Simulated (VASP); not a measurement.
# TiAs (P6_3/mmc) in VASP: notebook

The runs below take TiAs through single point, relaxation of shape and atoms at fixed volume, with r2SCAN.

All numbers are computed with VASP 6.6.1; they aren't measurements. Logs are shortened: lines on timing, memory, paths and dates and some standing lists are left out, and cuts for length are marked.

### Step 1. The cell of the first run

It takes space group P6_3/mmc (No. 194, hexagonal). Conventional cell: a = 3.505 Å, b = 3.505 Å, c = 5.768 Å, α = 90.00°, β = 90.00°, γ = 120.00°. Within 3.3 Å of Ti (site symmetry -3m) lie 6 As at 2.49 Å and 2 Ti at 2.88 Å. Within 3.3 Å of As (site symmetry -6m2) lie 6 Ti at 2.49 Å.

### Step 2. Single point, r2SCAN (equal strain along all axes, cell held: -4.5 %)

POSCAR

```
TiAs
1.0
    3.5054022528      0.0000000000      0.0000000000
   -1.7527011264      3.0357674014      0.0000000000
    0.0000000000      0.0000000000      5.7684604241
Ti As
2 2
Direct
    0.0000000000      0.0000000000      0.5000000000
    0.0000000000      0.0000000000      0.0000000000
    0.6666666667      0.3333333333      0.7500000000
    0.3333333333      0.6666666667      0.2500000000
```

INCAR.step1

```
PREC     = Accurate       # precision mode
ENCUT    = 520            # plane-wave cutoff, eV
ISMEAR   = 0              # smearing method
SIGMA    = 0.1            # smearing width, eV
LREAL    = False          # projectors in reciprocal space
LASPH    = True           # aspherical terms in the spheres
NELM     = 80             # most SCF steps
NBANDS   = 25             # bands
GGA      = PE             # functional
ALGO     = Normal         # electronic algorithm
EDIFF    = 1E-4           # SCF threshold, eV
LWAVE    = True           # write WAVECAR
LCHARG   = False          # write CHGCAR
```

INCAR.step2

```
PREC     = Accurate       # precision mode
ENCUT    = 520            # plane-wave cutoff, eV
EDIFF    = 1E-6           # SCF threshold, eV
ISMEAR   = 0              # smearing method
SIGMA    = 0.1            # smearing width, eV
LREAL    = False          # projectors in reciprocal space
LASPH    = True           # aspherical terms in the spheres
NELM     = 80             # most SCF steps
ALGO     = Normal         # electronic algorithm
ISIF     = 2              # what is computed and relaxed
LWAVE    = False          # write WAVECAR
LCHARG   = True           # write CHGCAR
METAGGA  = R2SCAN         # meta-GGA
LMIXTAU  = True         
LELF     = True           # ELF
LVHAR    = True         
NBANDS   = 25             # bands
ISTART   = 1
```

KPOINTS

```
regular mesh
0
Gamma
  18 18 10
```

Potentials or basis: VASP PAW PBE potentials, release 64 (Ti_sv, As).

Run with:

```bash
$ cat potpaw_PBE.64/Ti_sv/POTCAR potpaw_PBE.64/As/POTCAR > POTCAR
$ cp INCAR.step1 INCAR
$ mpirun -np 1 vasp_std > vasp.out
$ cp INCAR.step2 INCAR
$ mpirun -np 1 vasp_std > vasp.out
```

OUTCAR:

```text
PREC = Accurate
   ENCUT = 520
   EDIFF = 1E-6
   ISMEAR = 0
   LREAL = False
   LASPH = True
   NELM = 80
   ISIF = 2
   METAGGA = R2SCAN
   ISTART = 1

 ion  position               nearest neighbor table
   1  0.000  0.000  0.500-   3 2.49   4 2.49   4 2.49   3 2.49   3 2.49   4 2.49   2 2.88   2 2.88

   2  0.000  0.000  0.000-   3 2.49   4 2.49   4 2.49   3 2.49   3 2.49   4 2.49   1 2.88   1 2.88

   3  0.667  0.333  0.750-   1 2.49   2 2.49   1 2.49   2 2.49   1 2.49   2 2.49
   4  0.333  0.667  0.250-   1 2.49   2 2.49   1 2.49   2 2.49   1 2.49   2 2.49

  LATTYP: Found a hexagonal cell.
 ALAT       =     3.5054022528
 C/A-ratio  =     1.6455915778

  Lattice vectors:

 A1 = (   3.5054022528,   0.0000000000,   0.0000000000)
 A2 = (  -1.7527011264,   3.0357674014,   0.0000000000)
 A3 = (   0.0000000000,   0.0000000000,   5.7684604241)

Analysis of symmetry for initial positions (statically):
=====================================================================
 Subroutine PRICEL returns:
 Original cell was already a primitive cell.

 Routine SETGRP: Setting up the symmetry group for a
 hexagonal supercell.

 Subroutine GETGRP returns: Found 24 space group operations
 (whereof 12 operations were pure point group operations)
 out of a pool of 24 trial point group operations.

The static configuration has the point symmetry D_3d.
 The point group associated with its full space group is D_6h.

Analysis of symmetry for dynamics (positions and initial velocities):
=====================================================================
 Subroutine PRICEL returns:
 Original cell was already a primitive cell.

 Routine SETGRP: Setting up the symmetry group for a
 hexagonal supercell.

 Subroutine GETGRP returns: Found 24 space group operations
 (whereof 12 operations were pure point group operations)
 out of a pool of 24 trial point group operations.

The dynamic configuration has the point symmetry D_3d.
 The point group associated with its full space group is D_6h.

 Subroutine INISYM returns: Found 24 space group operations
 (whereof 12 operations are pure point group operations),
 and found     1 'primitive' translations

----------------------------------------------------------------------------------------

                                     Primitive cell

  volume of cell :      61.3856

  direct lattice vectors                    reciprocal lattice vectors
     3.505402253  0.000000000  0.000000000     0.285273965  0.164703001  0.000000000
    -1.752701126  3.035767401  0.000000000     0.000000000  0.329406001  0.000000000
     0.000000000  0.000000000  5.768460424     0.000000000  0.000000000  0.173356481

  length of vectors
     3.505402253  3.505402253  5.768460424     0.329406001  0.329406001  0.173356481

  position of ions in fractional coordinates (direct lattice)
     0.000000000  0.000000000  0.500000000
     0.000000000  0.000000000  0.000000000
     0.666666667  0.333333333  0.750000000
     0.333333333  0.666666667  0.250000000

  ion indices of the primitive-cell ions
   primitive index   ion index
                 1           1
                 2           2
                 3           3
                 4           4

----------------------------------------------------------------------------------------

 KPOINTS: regular mesh

Automatic generation of k-mesh.
 Grid dimensions read from file:
 generate k-points for:   18   18   10

 Generating k-lattice:

  Cartesian coordinates                     Fractional coordinates (reciprocal lattice)
     0.015848554  0.009150167  0.000000000     0.055555556  0.000000000  0.000000000
     0.000000000  0.018300333  0.000000000     0.000000000  0.055555556  0.000000000
     0.000000000  0.000000000  0.017335648     0.000000000  0.000000000  0.100000000

  Length of vectors
     0.018300333  0.018300333  0.017335648

  Shift w.r.t. Gamma in fractional coordinates (k-lattice)
     0.000000000  0.000000000  0.000000000

 Subroutine IBZKPT returns following result:
 ===========================================

 Found    222 irreducible k-points:

 Following reciprocal coordinates:
            Coordinates               Weight
  0.000000  0.000000  0.000000      1.000000
  0.055556  0.000000  0.000000      6.000000
  0.111111  0.000000  0.000000      6.000000
  0.166667  0.000000  0.000000      6.000000
  0.222222  0.000000  0.000000      6.000000
  0.277778  0.000000  0.000000      6.000000
[... 16 lines left out ...]
  0.333333  0.111111  0.000000     12.000000
  0.388889  0.111111  0.000000     12.000000
 [... further k-points ...]
   k-points           NKPTS =    222   k-points in BZ     NKDIM =    222   number of bands    NBANDS=     25
   number of dos      NEDOS =    301   number of ions     NIONS =      4
   total plane-waves  NPLWV =  37632
   dimension x,y,z NGX =    28 NGY =   28 NGZ =   48
   dimension x,y,z NGXF=    56 NGYF=   56 NGZF=   96
   ions per type =               2   2
   NGX,Y,Z   is equivalent  to a cutoff of  13.28, 13.28, 13.83 a.u.
   NGXF,Y,Z  is equivalent  to a cutoff of  26.56, 26.56, 27.67 a.u.
 SYSTEM =  unknown system
   PREC   = accura    normal or accurate (medium, high low for compatibility)
   ISTART =      1    job   : 0-new  1-cont  2-samecut
   ICHARG =      0    charge: 1-file 2-atom 10-const
   ISPIN  =      1    spin polarized calculation?
   LNONCOLLINEAR =      F non collinear calculations
   LSORBIT =      F    spin-orbit coupling
   LASPH  =      T    aspherical Exc in radial PAW
   ENCUT  =  520.0 eV  38.22 Ry    6.18 a.u.   6.52  6.52 10.73*2*pi/ulx,y,z
   NELM   =     80;   NELMIN=  2; NELMDL=  0     # of ELM steps
   EDIFF  = 0.1E-05   stopping-criterion for ELM
   LREAL  =      F    real-space projection
   EDIFFG = 0.1E-04   stopping-criterion for IOM
   NSW    =      0    number of steps for IOM
   IBRION =     -1    ionic relax: 0-MD 1-quasi-New 2-CG
   NFREE  =      0    steps in history (QN), initial steepest desc. (CG)
   ISIF   =      2    stress and relaxation
   ISYM   =      2    0-nonsym 1-usesym 2-fastsym
   POTIM  = 0.5000    time-step for ionic-motion
   TEBEG  =    0.0;   TEEND  =   0.0 temperature during run
   PSTRESS=    0.0 pullay stress
   NELECT =      34.0000    total number of electrons
   NUPDOWN=      -1.0000    fix difference up-down
   EMIN   =  10.00;   EMAX   =-10.00  energy-range for DOS
   EFERMI =   0.00;   METHOD = LEGACY
   ISMEAR =     0;   SIGMA  =   0.10  broadening in eV -4-tet -1-fermi 0-gaus
   EFERMI_NEDOS =   21; number of points for ismear=-14 and -15
   IALGO  =     38    algorithm
   IMIX   =      4    mixing-type and parameters
     AMIX     =   0.40;   BMIX     =  1.00
     AMIX_MAG =   1.60;   BMIX_MAG =  1.00
  volume/ion in A,a.u.               =      15.35       103.56
  Fermi-wavevector in a.u.,A,eV,Ry     =   1.344453  2.540648 24.593273  1.807555
  Thomas-Fermi vector in A             =   2.472446
   LORBIT       =      0    0 simple, 1 ext, 2 COOP (PROOUT), +10 PAW based schemes
   METAGGA = R2SCAN    functional components
   LHFCALC =     F    Hartree Fock is set to
   AEXX    =    0.0000 exact exchange contribution
   IVDW    =     0    specifies the selected vdW correction
   LEPSILON=     F    determine dielectric tensor
   LRPA    =     F    only Hartree local field effects (RPA)
 non-spin polarized calculation
 Gauss-broadening in eV      SIGMA  =   0.10
  energy-cutoff  :      520.00
  volume of cell :       61.39
 maximum number of plane-waves:      1686
 NGX is ok and might be reduce to    28
   NGX = 13   NGY = 13   NGZ = 21

 number of electron      34.0000008 magnetization

 Free energy of the ion-electron system (eV)
  ---------------------------------------------------
  ext. energy  EPLUGINS =         0.00000000
  ---------------------------------------------------
  free energy    TOTEN  =       -58.94472518 eV

  energy without entropy =      -58.92940022  energy(sigma->0) =      -58.93706270

 E-fermi :   9.2959     XC(G=0): -12.4651

 val. band max:        9.2929366847   @ k =   0.3333   0.2222   0.3000
 cond. band min:       9.2966653195   @ k =   0.1111   0.0000   0.1000
 fundamental gap:      0.0037286348
 Fermi energy:         9.2959350839

 k-point     1 :       0.0000    0.0000    0.0000
  band No.  band energies     occupation
      1     -50.2027      2.00000
      2     -50.1504      2.00000
      3     -25.5980      2.00000
      4     -25.5006      2.00000
      5     -25.5005      2.00000
      6     -25.4478      2.00000
[... 17 lines left out ...]
     24      13.1692      0.00000
     25      14.3382      0.00000

 k-point     2 :       0.0556    0.0000    0.0000
  band No.  band energies     occupation
      1     -50.2023      2.00000
      2     -50.1501      2.00000
      3     -25.5968      2.00000
      4     -25.5046      2.00000
      5     -25.5015      2.00000
      6     -25.4510      2.00000
[... 17 lines left out ...]
     24      13.1596      0.00000
     25      14.3503      0.00000

 k-point     3 :       0.1111    0.0000    0.0000
  band No.  band energies     occupation
      1     -50.2014      2.00000
      2     -50.1492      2.00000
      3     -25.5935      2.00000
      4     -25.5163      2.00000
      5     -25.5042      2.00000
      6     -25.4603      2.00000
[... 17 lines left out ...]
     24      13.1295      0.00000
     25      14.2245      0.00000

 k-point     4 :       0.1667    0.0000    0.0000
  band No.  band energies     occupation
      1     -50.1999      2.00000
      2     -50.1479      2.00000
      3     -25.5884      2.00000
      4     -25.5340      2.00000
      5     -25.5083      2.00000
      6     -25.4744      2.00000
[... 17 lines left out ...]
     24      13.0831      0.00000
     25      13.8294      0.00000
[... 477 lines left out ...]
 k-point    22 :       0.2778    0.1111    0.0000
  band No.  band energies     occupation
      1     -50.1939      2.00000
      2     -50.1424      2.00000
      3     -25.5999      2.00000
      4     -25.5672      2.00000
      5     -25.5313      2.00000
      6     -25.5269      2.00000
[... 17 lines left out ...]
     24      13.0030      0.00000
     25      14.2985      0.00000

 k-point    23 :       0.3333    0.1111    0.0000
  band No.  band energies     occupation
      1     -50.1925      2.00000
      2     -50.1411      2.00000
      3     -25.6149      2.00000
      4     -25.5623      2.00000
      5     -25.5389      2.00000
      6     -25.5366      2.00000
[... 17 lines left out ...]
     24      13.0941      0.00000
     25      14.3712      0.00000

 k-point    24 :       0.3889    0.1111    0.0000
  band No.  band energies     occupation
      1     -50.1916      2.00000
      2     -50.1403      2.00000
      3     -25.6247      2.00000
      4     -25.5591      2.00000
      5     -25.5467      2.00000
      6     -25.5400      2.00000
[... 17 lines left out ...]
     24      13.3068      0.00000
     25      14.3692      0.00000

 [... further k-points ...]

------------------------ aborting loop because EDIFF is reached ----------------------------------------

  FORCE on cell =-STRESS in cart. coord.  units (eV):
  Direction    XX          YY          ZZ          XY          YZ          ZX
  --------------------------------------------------------------------------------------
  -------------------------------------------------------------------------------------
  Total        8.6063482      8.6063482     10.3427509      0.0000000      0.0000000      0.0000000
  in kB      224.6276548    224.6276548    269.9481632      0.0000000      0.0000000      0.0000000
  external PRESSURE =     239.7344909 kB  Pullay stress =       0.0000000 kB

 VOLUME and BASIS-vectors are now :
 -----------------------------------------------------------------------------
  energy-cutoff  :      520.00
  volume of cell :       61.39
      direct lattice vectors                 reciprocal lattice vectors
     3.505402253  0.000000000  0.000000000     0.285273965  0.164703001  0.000000000
    -1.752701126  3.035767401  0.000000000     0.000000000  0.329406001  0.000000000
     0.000000000  0.000000000  5.768460424     0.000000000  0.000000000  0.173356481

 POSITION                                       TOTAL-FORCE (eV/Angst)
 -----------------------------------------------------------------------------------
      0.00000      0.00000      2.88423        -0.000000      0.000000      0.000000
      0.00000      0.00000      0.00000        -0.000000      0.000000      0.000000
      1.75270      1.01192      4.32635        -0.000000     -0.000000     -0.000000
     -0.00000      2.02384      1.44212         0.000000      0.000000      0.000000
 -----------------------------------------------------------------------------------
    total drift:                               -0.000000      0.000000      0.000000

  FREE ENERGIE OF THE ION-ELECTRON SYSTEM (eV)
  ---------------------------------------------------
  free  energy   TOTEN  =       -58.9447251809 eV

  energy  without entropy=      -58.9294002175  energy(sigma->0) =      -58.93706270
```

Wall time 35 min (1 thread of Oxide Virtual Turin-like, shared host); peak memory 0.39 GiB.

What came out:

* Free energy: -58.9447 eV
* Pressure: 24.0 GPa
* Band gap on the k mesh: zero (bands 17 and 18 overlap by 1.01 eV)

Stress tensor (GPa, compression positive):
```
22.46  0.00  0.00
 0.00 22.46  0.00
 0.00  0.00 26.99
```

Caveat: the cell differs from its parent crystal (equal strain along all axes, cell held: -4.5 %); the cell stands under pressure; the PAW data sets were made with another functional, which shifts forces and pressure a little.

### Step 3. Relaxation of shape and atoms at fixed volume, r2SCAN (18.15 Å³/atom)

This run uses another cell than the first one, of 18.15 Å³/atom.

POSCAR

```
TiAs
1.0
    3.7069229953      0.0000000000      0.0000000000
   -1.8534614976      3.2102894838      0.0000000000
    0.0000000000      0.0000000000      6.1000812770
Ti As
2 2
Direct
    0.0000000000      0.0000000000      0.5000000000
    0.0000000000      0.0000000000      0.0000000000
    0.6666666667      0.3333333333      0.7500000000
    0.3333333333      0.6666666667      0.2500000000
```

INCAR.step1

```
ALGO     = Normal         # electronic algorithm
EDIFF    = 1E-4           # SCF threshold, eV
ENCUT    = 600            # plane-wave cutoff, eV
GGA      = PE             # functional
ISMEAR   = 0              # smearing method
LASPH    = T              # aspherical terms in the spheres
LCHARG   = F              # write CHGCAR
LREAL    = F              # projectors in reciprocal space
LWAVE    = T              # write WAVECAR
NELM     = 80             # most SCF steps
PREC     = Accurate       # precision mode
SIGMA    = 0.1            # smearing width, eV
```

INCAR.step2

```
ALGO     = Normal         # electronic algorithm
EDIFF    = 1E-6           # SCF threshold, eV
EDIFFG   = -0.01          # ionic threshold
ENCUT    = 600            # plane-wave cutoff, eV
IBRION   = 2              # ionic algorithm
ISIF     = 4              # what is computed and relaxed
ISMEAR   = 0              # smearing method
ISTART   = 1            
LASPH    = T              # aspherical terms in the spheres
LCHARG   = F              # write CHGCAR
LMIXTAU  = T            
LREAL    = F              # projectors in reciprocal space
LWAVE    = F              # write WAVECAR
METAGGA  = R2SCAN         # meta-GGA
NELM     = 80             # most SCF steps
NSW      = 50             # ionic steps
PREC     = Accurate       # precision mode
SIGMA    = 0.1            # smearing width, eV
```

KPOINTS

```
k-points
0
Gamma
  12 12 8
```

Potentials or basis: VASP PAW PBE potentials, release 64 (Ti_sv, As).

Run with:

```bash
$ cat potpaw_PBE.64/Ti_sv/POTCAR potpaw_PBE.64/As/POTCAR > POTCAR
$ cp INCAR.step1 INCAR
$ mpirun -np 1 vasp_std > vasp.out
$ cp INCAR.step2 INCAR
$ mpirun -np 1 vasp_std > vasp.out
```

Wall time 44 min (1 thread of Oxide Virtual Turin-like, shared host); peak memory 0.31 GiB.

Results (log left out):

* Free energy: -59.5474 eV
* Energy gained by relaxing: 0.2 meV/atom
* Ionic steps: 3
* Pressure after relaxing: -3.1 GPa
* Band gap on the k mesh: zero (bands 17 and 18 overlap by 0.76 eV)

The path:
```
step  energy change (eV)  largest force (eV/Å)  pressure (GPa)  volume (Å³)
   1              0.0000                0.0000           -3.20        72.59
   2             -0.0004                0.0000           -3.16        72.59
   3             -0.0007                0.0000           -3.09        72.59
```

Final structure:
```
Ti As
1.0
     3.71659    0.00000    0.00000
    -1.85830    3.21866    0.00000
     0.00000    0.00000    6.06838
Ti As
2 2
Direct
  0.00000 0.00000 0.50000
  0.00000 0.00000 0.00000
  0.66667 0.33333 0.75000
  0.33333 0.66667 0.25000
```

Levels at points of the mesh, in eV from the Fermi level:
```tsv
k point	band 13	band 14	band 15	band 16	band 17	band 18	band 19	band 20	band 21
(0.00, 0.00, 0.00)	-3.15	-1.47	-0.19	-0.19	-0.14	-0.14	0.51	0.52	0.52
(0.50, 0.00, 0.00)	-3.76	-3.37	-3.16	-1.77	-1.57	0.63	0.92	1.06	1.26
(0.00, 0.00, 0.50)	-2.25	-2.25	-2.25	-2.25	0.42	0.42	0.42	0.42	0.90
(0.50, 0.00, 0.50)	-2.87	-2.87	-2.59	-2.59	-0.32	-0.32	1.20	1.20	1.51
```

Caveat: the PAW data sets were made with another functional, which shifts forces and pressure a little.
